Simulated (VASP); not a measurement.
# BiPbIO2: what each functional gives for the gap, part 2 of 3

Aim: the gap of BiPbIO2 on one structure at many levels of theory. The starting structure is a computed structure from the Materials Project. The atoms were first relaxed with LDA in that cell, in a run that isn't shown, and the relaxed structure is the one below. Meshes and data sets differ where the inputs say so.

VASP 6.6.1.

Results so far: LDA 1.556 eV; PBE 1.711 eV; r2SCAN 2.084 eV.

## Step 5: Bands with TB-mBJ

Level of this step: TB-mBJ; plane waves and PAW (Bi_d, Pb_d, I, O) (VASP).

TB-mBJ is a local potential fitted to gaps: it costs far less than a hybrid but gives no energy. Its energies, forces and stress mean nothing.

INCAR reads:

```
SYSTEM = BiPbIO2
PREC = Accurate
ENCUT = 460
EDIFF = 1E-06
NELM = 150
ISMEAR = 0
SIGMA = 0.03
LREAL = .FALSE.
ALGO = Normal
METAGGA = MBJ
LASPH = .TRUE.
NBANDS = 39
LORBIT = 11
LWAVE = .FALSE.
LCHARG = .FALSE.
KPAR = 8
```

POSCAR reads:

```
BiPbIO2
1.0
   -4.0734620000      0.0000000000      0.0000000000
    0.0000000000      4.0734620000      0.0000000000
    2.0367310000     -2.0367310000     -6.9416400000
Bi Pb I O
1 1 1 2
Direct
    0.6662482768      0.6662482768      0.3324965535
    0.3343499540      0.3343499540      0.6686999080
    0.0138218435      0.0138218435      0.0276436871
    0.2427904628      0.7427904628      0.4855809257
    0.7427904628      0.2427904628      0.4855809257
```

KPOINTS reads:

```
Automatic mesh
0
Gamma
6 6 6
0 0 0
```

KPOINTS_OPT reads:

```
Line mode
8
Line-mode
Reciprocal
  0.00000000   0.00000000   0.00000000 GAMMA
  0.50000000   0.50000000  -0.50000000 X

  0.50000000   0.50000000  -0.50000000 X
  0.54304405   0.45695595  -0.50000000 Y

  0.54304405   0.45695595  -0.50000000 Y
  0.54304405   0.00000000  -0.27152203 S

  0.54304405   0.00000000  -0.27152203 S
  0.00000000   0.00000000   0.00000000 GAMMA

  0.00000000   0.00000000   0.00000000 GAMMA
  0.00000000   0.00000000   0.50000000 Z

  0.00000000   0.00000000   0.50000000 Z
  0.45695595   0.00000000   0.27152203 S1

  0.45695595   0.00000000   0.27152203 S1
  0.50000000   0.00000000   0.00000000 N

  0.50000000   0.00000000   0.00000000 N
  0.50000000   0.50000000  -0.25000000 P

  0.50000000   0.50000000  -0.25000000 P
  0.45695595   0.45695595   0.04304405 Y1

  0.45695595   0.45695595   0.04304405 Y1
  0.00000000   0.00000000   0.50000000 Z

  0.50000000   0.50000000  -0.50000000 X
  0.50000000   0.50000000  -0.25000000 P
```

The projector-augmented-wave data sets are Bi_d, Pb_d, I and O (PBE family, release 64).

The run is started by

```console
$ mpirun -np 8 vasp_std
```

Output:

```text
[banner, memory and clock lines left out]
running    8 mpi-ranks, on    1 nodes
[...]
[... a notice as in an earlier step ...]

 [... a notice as in an earlier step ...]

 LDA part: xc-table for (None), standard interpolation
 POSCAR, INCAR and KPOINTS ok, starting setup
[...]
entering main loop
       N       E                     dE             d eps       ncg     rms          rms(c)
DAV:   1     0.323081208662E+04    0.32308E+04   -0.20505E+04  2340   0.123E+03
DAV:   2     0.275522794378E+04   -0.47558E+03   -0.44064E+03  2371   0.375E+02
DAV:   3     0.268973399668E+04   -0.65494E+02   -0.63052E+02  2883   0.150E+02
DAV:   4     0.268657531528E+04   -0.31587E+01   -0.31428E+01  2801   0.350E+01
[...]
DAV:  76     0.269379486921E+04   -0.21633E-05   -0.85614E-12  1226   0.219E-05    0.578E-06
DAV:  77     0.269379486791E+04   -0.12910E-05    0.66634E-12  1233   0.184E-05    0.199E-06
DAV:  78     0.269379486700E+04   -0.91202E-06   -0.42721E-12  1233   0.123E-05
   1 F= 0.26937949E+04 E0= 0.26937949E+04  d E =-.104967E-15
 Start KPOINTS_OPT (optional k-point list driver)
k-point batch [1-30\88]
       N       E                     dE             ncg
DAV:   1     0.694641362460E+04   -0.27941E+05     2340
DAV:   2    -0.717525263629E+04   -0.14122E+05     2379
DAV:   3    -0.916008118844E+04   -0.19848E+04     2867
DAV:   4    -0.925893754579E+04   -0.98856E+02     3113
[...]
DAV:   8    -0.926326461433E+04   -0.91585E-04     3795
DAV:   9    -0.926326461813E+04   -0.38092E-05     2339
DAV:  10    -0.926326461858E+04   -0.44386E-06     1817
[...]
k-point batch [61-88\88]
       N       E                     dE             ncg
DAV:   1     0.896021711842E+04   -0.32485E+05     2184
DAV:   2    -0.421606185277E+04   -0.13176E+05     2263
DAV:   3    -0.599420641540E+04   -0.17781E+04     2667
DAV:   4    -0.607802681149E+04   -0.83820E+02     2944
[...]
DAV:   8    -0.608171256491E+04   -0.85371E-04     3528
DAV:   9    -0.608171256847E+04   -0.35648E-05     2297
DAV:  10    -0.608171256887E+04   -0.39810E-06     1696
```

It took 3.7 min on 8 MPI ranks of AMD EPYC 7R43, shared host; peak memory 2.8 GiB; 29 min of CPU time.

From OUTCAR (step 5):

```text
  Total     -125.9505858   -125.9505858   -124.6742862      0.0000000      0.0000000      0.0000000
  in kB    -1751.9485529  -1751.9485529  -1734.1954689      0.0000000      0.0000000      0.0000000
  external PRESSURE =   -1746.0308583 kB  Pullay stress =       0.0000000 kB

 POSITION                                       TOTAL-FORCE (eV/Angst)
 -----------------------------------------------------------------------------------
     -2.03673      2.03673     -2.30807        -0.000000      0.000000      1.039447
      0.00000     -0.00000     -4.64187         0.000000     -0.000000     -1.750609
      0.00000     -0.00000     -0.19189        -0.000000      0.000000      0.346234
      0.00000      2.03673     -3.37073        -0.000000      0.000000      0.182464
     -2.03673     -0.00000     -3.37073        -0.000000      0.000000      0.182464
 -----------------------------------------------------------------------------------
    total drift:                                0.000024     -0.000024     -1.685231

  FREE ENERGIE OF THE ION-ELECTRON SYSTEM (eV)
  ---------------------------------------------------
  free  energy   TOTEN  =      2693.7948670025 eV

  energy  without entropy=     2693.7948670025  energy(sigma->0) =     2693.79486700

[... 2 parts as in an earlier step ...]

[... 1 further part left out ...]
[key lines of the parts left out:]
E-fermi :   5.1061
```

TB-mBJ gives a least gap of 2.474 eV, and a least direct gap of 2.810 eV. The least gap is +0.918 eV from that of LDA.

## Step 6: Bands with LDA + spin-orbit coupling

Spin-orbit coupling is switched on in this step.

INCAR reads:

```
SYSTEM = BiPbIO2
PREC = Accurate
ENCUT = 460
EDIFF = 1E-06
NELM = 100
ISMEAR = 0
SIGMA = 0.03
LREAL = .FALSE.
ALGO = Normal
GGA = CA
LNONCOLLINEAR = .TRUE.
MAGMOM = 0 0 0 0 0 0 0 0 0 0 0 0 0 0 0
NBANDS = 60
GGA_COMPAT = .FALSE.
LASPH = .TRUE.
LSORBIT = .TRUE.
LORBIT = 11
LWAVE = .FALSE.
LCHARG = .FALSE.
KPAR = 8
```

POSCAR is that of step 5.

KPOINTS is that of step 5.

KPOINTS_OPT is that of step 5.

The projector-augmented-wave data sets are Bi_d, Pb_d, I and O (LDA family, release 64).

The run is started by

```console
$ mpirun -np 8 vasp_ncl
```

Output:

```text
[banner, memory and clock lines left out]
running    8 mpi-ranks, on    1 nodes
[...]
[... a notice as in an earlier step ...]

 LDA part: xc-table for (Slater(with rela. corr.)+CA(PZ))
 , standard interpolation
 POSCAR, INCAR and KPOINTS ok, starting setup
[...]
entering main loop
       N       E                     dE             d eps       ncg     rms          rms(c)
DAV:   1     0.569838217770E+03    0.56984E+03   -0.20948E+04  5760   0.161E+03
DAV:   2     0.683526115296E+02   -0.50149E+03   -0.47671E+03  6024   0.462E+02
DAV:   3    -0.256432975124E+02   -0.93996E+02   -0.89498E+02  7156   0.219E+02
DAV:   4    -0.325948253247E+02   -0.69515E+01   -0.68230E+01  7300   0.618E+01
[...]
DAV:  14    -0.287927372562E+02    0.81260E-05   -0.54425E-05  9064   0.999E-02    0.108E-02
DAV:  15    -0.287927367955E+02    0.46068E-06   -0.21021E-05  6868   0.345E-02    0.496E-03
DAV:  16    -0.287927366093E+02    0.18616E-06   -0.18037E-06  5668   0.114E-02
   1 F= -.28792737E+02 E0= -.28792737E+02  d E =-.462095E-27  mag=    -0.0000    -0.0000     0.0000
 Start KPOINTS_OPT (optional k-point list driver)
k-point batch [1-48\88]
       N       E                     dE             ncg
DAV:   1     0.129095133204E+05   -0.26168E+05     5760
DAV:   2    -0.106591066635E+05   -0.23569E+05     5960
DAV:   3    -0.150156681516E+05   -0.43566E+04     7068
DAV:   4    -0.153663672513E+05   -0.35070E+03     7292
[...]
DAV:   9    -0.153830043124E+05   -0.26251E-04     6764
DAV:  10    -0.153830043141E+05   -0.16280E-05     4728
DAV:  11    -0.153830043144E+05   -0.33590E-06     4108
k-point batch [49-88\88]
       N       E                     dE             ncg
DAV:   1     0.153450045477E+05   -0.41034E+05     4800
DAV:   2    -0.412888544608E+04   -0.19474E+05     5008
DAV:   3    -0.762945650595E+04   -0.35006E+04     5824
DAV:   4    -0.790713296058E+04   -0.27768E+03     6152
[...]
DAV:   9    -0.792050001346E+04   -0.22339E-04     5472
DAV:  10    -0.792050001494E+04   -0.14773E-05     3944
DAV:  11    -0.792050001523E+04   -0.28374E-06     3436
```

Run time: 4.1 min. Hardware: 8 MPI ranks; peak memory 6.7 GiB; 32 min of CPU time.

Parts of OUTCAR (step 6):

```text
  Total       -3.3019104     -3.3019104     -2.0305223      0.0000000     -0.0000000      0.0000000
  in kB      -45.9289416    -45.9289416    -28.2441764      0.0000000     -0.0000000      0.0000000
  external PRESSURE =     -40.0340199 kB  Pullay stress =       0.0000000 kB

 POSITION                                       TOTAL-FORCE (eV/Angst)
 -----------------------------------------------------------------------------------
     -2.03673      2.03673     -2.30807        -0.000000      0.000000      0.100262
      0.00000     -0.00000     -4.64187         0.000000     -0.000000     -0.007523
      0.00000     -0.00000     -0.19189         0.000000     -0.000000      0.004247
      0.00000      2.03673     -3.37073         0.000000     -0.000000     -0.048493
     -2.03673     -0.00000     -3.37073         0.000000     -0.000000     -0.048493
 -----------------------------------------------------------------------------------
    total drift:                                0.000039     -0.000039     -0.000223

  FREE ENERGIE OF THE ION-ELECTRON SYSTEM (eV)
  ---------------------------------------------------
  free  energy   TOTEN  =       -28.7927366093 eV

  energy  without entropy=      -28.7927366093  energy(sigma->0) =      -28.79273661

 magnetization (x)
# of ion       s       p       d       tot
------------------------------------------
    1       -0.000   0.000  -0.000  -0.000
    2        0.000   0.000  -0.000  -0.000
    3       -0.000   0.000   0.000  -0.000
    4        0.000   0.000   0.000   0.000
    5        0.000   0.000   0.000   0.000
--------------------------------------------------
tot         -0.000   0.000  -0.000  -0.000

 magnetization (y)
# of ion       s       p       d       tot
------------------------------------------
    1       -0.000   0.000   0.000  -0.000
    2        0.000   0.000   0.000   0.000
    3        0.000   0.000   0.000   0.000
    4        0.000   0.000   0.000   0.000
    5        0.000   0.000   0.000   0.000
--------------------------------------------------
tot         -0.000   0.000   0.000  -0.000

 magnetization (z)
# of ion       s       p       d       tot
------------------------------------------
    1       -0.000   0.000   0.000  -0.000
    2       -0.000   0.000   0.000  -0.000
    3        0.000   0.000  -0.000   0.000
    4        0.000   0.000   0.000   0.000
    5        0.000   0.000   0.000   0.000
--------------------------------------------------
tot         -0.000   0.000  -0.000  -0.000

[... 1 part as in an earlier step ...]

[... 2 further parts left out ...]
[key lines of the parts left out:]
E-fermi :   4.8267
```

LDA + spin-orbit coupling gives a least gap of 1.203 eV, and a least direct gap of 1.354 eV. The least gap is -0.354 eV from that of LDA.

## Step 7: Bands with r2SCAN + spin-orbit coupling

INCAR, as its differences from that of step 6:

```diff
@@ -9,3 +9,4 @@
 ALGO = Normal
-GGA = CA
+METAGGA = R2SCAN
+LASPH = .TRUE.
 LNONCOLLINEAR = .TRUE.
@@ -14,3 +15,2 @@
 GGA_COMPAT = .FALSE.
-LASPH = .TRUE.
 LSORBIT = .TRUE.
```

POSCAR is that of step 6.

KPOINTS is that of step 6.

KPOINTS_OPT is that of step 6.

The projector-augmented-wave data sets are Bi_d, Pb_d, I and O (PBE family, release 64).

The run is started by

```console
$ mpirun -np 8 vasp_ncl
```

Output:

```text
[... set-up lines as in an earlier step ...]
 entering main loop
       N       E                     dE             d eps       ncg     rms          rms(c)
DAV:   1     0.446956371392E+03    0.44696E+03   -0.21431E+04  5760   0.165E+03
DAV:   2    -0.702593623037E+02   -0.51722E+03   -0.49185E+03  6032   0.474E+02
DAV:   3    -0.167228615435E+03   -0.96969E+02   -0.92312E+02  7176   0.226E+02
DAV:   4    -0.174531446198E+03   -0.73028E+01   -0.71770E+01  7312   0.641E+01
[...]
DAV:  14    -0.158264530345E+03   -0.11486E-04   -0.62606E-05  8912   0.570E-02    0.239E-02
DAV:  15    -0.158264536588E+03   -0.62427E-05   -0.16079E-05  6316   0.550E-02    0.113E-02
DAV:  16    -0.158264535831E+03    0.75631E-06   -0.35137E-06  6184   0.127E-02
   1 F= -.15826454E+03 E0= -.15826454E+03  d E =-.582845E-13  mag=     0.0000     0.0000    -0.0000
 Start KPOINTS_OPT (optional k-point list driver)
k-point batch [1-48\88]
       N       E                     dE             ncg
DAV:   1     0.131167227426E+05   -0.25961E+05     5760
DAV:   2    -0.114370420363E+05   -0.24554E+05     5968
DAV:   3    -0.160073587449E+05   -0.45703E+04     7016
DAV:   4    -0.163651679510E+05   -0.35781E+03     7156
[...]
DAV:   9    -0.163831928301E+05   -0.27797E-04     6764
DAV:  10    -0.163831928316E+05   -0.14812E-05     4628
DAV:  11    -0.163831928319E+05   -0.34302E-06     4048
k-point batch [49-88\88]
       N       E                     dE             ncg
DAV:   1     0.155115784398E+05   -0.40867E+05     4800
DAV:   2    -0.479299381316E+04   -0.20305E+05     5032
DAV:   3    -0.845752417502E+04   -0.36645E+04     5784
DAV:   4    -0.873860500228E+04   -0.28108E+03     6016
[...]
DAV:   9    -0.875297389222E+04   -0.18678E-04     5500
DAV:  10    -0.875297389331E+04   -0.10940E-05     3860
DAV:  11    -0.875297389358E+04   -0.26963E-06     3352
```

The job ended after 19 min (8 MPI ranks; peak memory 7.1 GiB; 2.5 h of CPU time).

OUTCAR, selected parts (step 7):

```text
  Total       -0.6680510     -0.6680510      0.2914872      0.0000000      0.0000000      0.0000000
  in kB       -9.2924617     -9.2924617      4.0545315      0.0000000      0.0000000      0.0000000
  external PRESSURE =      -4.8434640 kB  Pullay stress =       0.0000000 kB

 POSITION                                       TOTAL-FORCE (eV/Angst)
 -----------------------------------------------------------------------------------
     -2.03673      2.03673     -2.30807         0.000000      0.000000      0.208182
      0.00000     -0.00000     -4.64187        -0.000000      0.000000     -0.296904
      0.00000     -0.00000     -0.19189         0.000000     -0.000000      0.100661
      0.00000      2.03673     -3.37073         0.000000     -0.000000     -0.005970
     -2.03673     -0.00000     -3.37073         0.000000     -0.000000     -0.005970
 -----------------------------------------------------------------------------------
    total drift:                                0.000066     -0.000066     -0.001582

  FREE ENERGIE OF THE ION-ELECTRON SYSTEM (eV)
  ---------------------------------------------------
  free  energy   TOTEN  =      -158.2645358313 eV

  energy  without entropy=     -158.2645358313  energy(sigma->0) =     -158.26453583

 magnetization (x)
# of ion       s       p       d       tot
------------------------------------------
    1        0.000   0.000  -0.000   0.000
    2        0.000   0.000   0.000   0.000
    3        0.000   0.000   0.000   0.000
    4        0.000   0.000   0.000   0.000
    5        0.000   0.000   0.000   0.000
--------------------------------------------------
tot          0.000   0.000   0.000   0.000

 magnetization (y)
# of ion       s       p       d       tot
------------------------------------------
    1        0.000   0.000   0.000   0.000
    2       -0.000   0.000  -0.000   0.000
    3        0.000   0.000   0.000   0.000
    4        0.000   0.000   0.000   0.000
    5        0.000   0.000   0.000   0.000
--------------------------------------------------
tot         -0.000   0.000  -0.000   0.000

 magnetization (z)
# of ion       s       p       d       tot
------------------------------------------
    1       -0.000   0.000  -0.000  -0.000
    2        0.000  -0.000   0.000   0.000
    3        0.000   0.000  -0.000   0.000
    4        0.000   0.000   0.000   0.000
    5        0.000   0.000   0.000   0.000
--------------------------------------------------
tot          0.000   0.000  -0.000   0.000

[... 2 parts as in an earlier step ...]

[... 1 further part left out ...]
[key lines of the parts left out:]
E-fermi :   4.6932
```

r2SCAN + spin-orbit coupling gives a least gap of 1.696 eV, and a least direct gap of 1.813 eV. The least gap is -0.388 eV from that of r2SCAN.

## Step 8: Bands with TB-mBJ + spin-orbit coupling

INCAR, as its differences from that of step 7:

```diff
@@ -4,3 +4,3 @@
 EDIFF = 1E-06
-NELM = 100
+NELM = 150
 ISMEAR = 0
@@ -9,3 +9,3 @@
 ALGO = Normal
-METAGGA = R2SCAN
+METAGGA = MBJ
 LASPH = .TRUE.
```

POSCAR is that of step 7.

KPOINTS is that of step 7.

KPOINTS_OPT is that of step 7.

The run is started by

```console
$ mpirun -np 8 vasp_ncl
```

Output:

```text
[... set-up lines as in an earlier step ...]
 entering main loop
       N       E                     dE             d eps       ncg     rms          rms(c)
DAV:   1     0.329049013051E+04    0.32905E+04   -0.20969E+04  5760   0.161E+03
DAV:   2     0.278773676957E+04   -0.50275E+03   -0.47824E+03  5992   0.463E+02
DAV:   3     0.269311094717E+04   -0.94626E+02   -0.90305E+02  7204   0.219E+02
DAV:   4     0.268594546581E+04   -0.71655E+01   -0.70175E+01  7252   0.627E+01
[...]
DAV:  41     0.269278658703E+04    0.27672E-04   -0.95375E-10  2964   0.315E-04    0.454E-05
DAV:  42     0.269278659628E+04    0.92572E-05   -0.38930E-10  2960   0.206E-04    0.774E-05
DAV:  43     0.269278659710E+04    0.81502E-06   -0.18139E-10  2952   0.160E-04
   1 F= 0.26927866E+04 E0= 0.26927866E+04  d E =-.412145E-16  mag=     0.0000     0.0000    -0.0000
 Start KPOINTS_OPT (optional k-point list driver)
k-point batch [1-48\88]
       N       E                     dE             ncg
DAV:   1     0.141388166385E+05   -0.24938E+05     5760
DAV:   2    -0.987858480499E+04   -0.24017E+05     5944
DAV:   3    -0.143938003096E+05   -0.45152E+04     6932
DAV:   4    -0.147411857908E+05   -0.34739E+03     7168
[...]
DAV:  10    -0.147620405259E+05   -0.23398E-04     5644
DAV:  11    -0.147620405286E+05   -0.26704E-05     4544
DAV:  12    -0.147620405290E+05   -0.40329E-06     3720
k-point batch [49-88\88]
       N       E                     dE             ncg
DAV:   1     0.163921882516E+05   -0.39986E+05     4800
DAV:   2    -0.349802681762E+04   -0.19890E+05     5056
DAV:   3    -0.710682525375E+04   -0.36088E+04     5796
DAV:   4    -0.737455069753E+04   -0.26773E+03     6096
[...]
DAV:  10    -0.738950405041E+04   -0.20422E-04     4676
DAV:  11    -0.738950405262E+04   -0.22127E-05     3688
DAV:  12    -0.738950405297E+04   -0.35619E-06     2880
```

Wall time 9.2 min (8 MPI ranks); peak memory 7.3 GiB; 74 min of CPU time.

From OUTCAR (step 8):

```text
  Total     -125.2022379   -125.2022379   -123.9236567      0.0000000     -0.0000000      0.0000000
  in kB    -1741.5391767  -1741.5391767  -1723.7543567      0.0000000     -0.0000000      0.0000000
  external PRESSURE =   -1735.6109033 kB  Pullay stress =       0.0000000 kB

 POSITION                                       TOTAL-FORCE (eV/Angst)
 -----------------------------------------------------------------------------------
     -2.03673      2.03673     -2.30807         0.000000     -0.000000      1.202516
      0.00000     -0.00000     -4.64187         0.000000     -0.000000     -1.814603
      0.00000     -0.00000     -0.19189        -0.000000      0.000000      0.349722
      0.00000      2.03673     -3.37073        -0.000000      0.000000      0.131182
     -2.03673     -0.00000     -3.37073        -0.000000      0.000000      0.131182
 -----------------------------------------------------------------------------------
    total drift:                                0.000029     -0.000029     -1.678208

  FREE ENERGIE OF THE ION-ELECTRON SYSTEM (eV)
  ---------------------------------------------------
  free  energy   TOTEN  =      2692.7865970988 eV

  energy  without entropy=     2692.7865970988  energy(sigma->0) =     2692.78659710

 magnetization (x)
# of ion       s       p       d       tot
------------------------------------------
    1        0.000  -0.000   0.000  -0.000
    2        0.000   0.000  -0.000   0.000
    3       -0.000   0.000  -0.000  -0.000
    4        0.000  -0.000   0.000  -0.000
    5        0.000   0.000   0.000   0.000
--------------------------------------------------
tot          0.000  -0.000   0.000  -0.000

 magnetization (y)
# of ion       s       p       d       tot
------------------------------------------
    1        0.000   0.000   0.000   0.000
    2       -0.000   0.000   0.000  -0.000
    3        0.000   0.000   0.000   0.000
    4        0.000   0.000   0.000   0.000
    5        0.000   0.000   0.000   0.000
--------------------------------------------------
tot         -0.000   0.000   0.000  -0.000

 magnetization (z)
# of ion       s       p       d       tot
------------------------------------------
    1        0.000   0.000   0.000   0.000
    2        0.000  -0.000   0.000  -0.000
    3       -0.000   0.000  -0.000   0.000
    4        0.000   0.000   0.000   0.000
    5        0.000   0.000   0.000   0.000
--------------------------------------------------
tot         -0.000   0.000  -0.000   0.000

[... 2 parts as in an earlier step ...]

[... 1 further part left out ...]
[key lines of the parts left out:]
E-fermi :   5.1893
```

TB-mBJ + spin-orbit coupling gives a least gap of 2.128 eV, and a least direct gap of 2.205 eV. The least gap is -0.346 eV from that of TB-mBJ.

(Continued in part 3 of 3.)

[Lines on the potential files, build, host, timing and source positions are cut from VASP's logs without a mark.]

[Logs are printed without paths, hosts, clocks, repeated set-up lines and the standing remarks that a program may print on its own settings, such as how far it seeks lower states.]

[Hosts, paths, dates, database ids (printed as entryN), source tags and the programs' standing remarks are cut or masked in the printed files.]
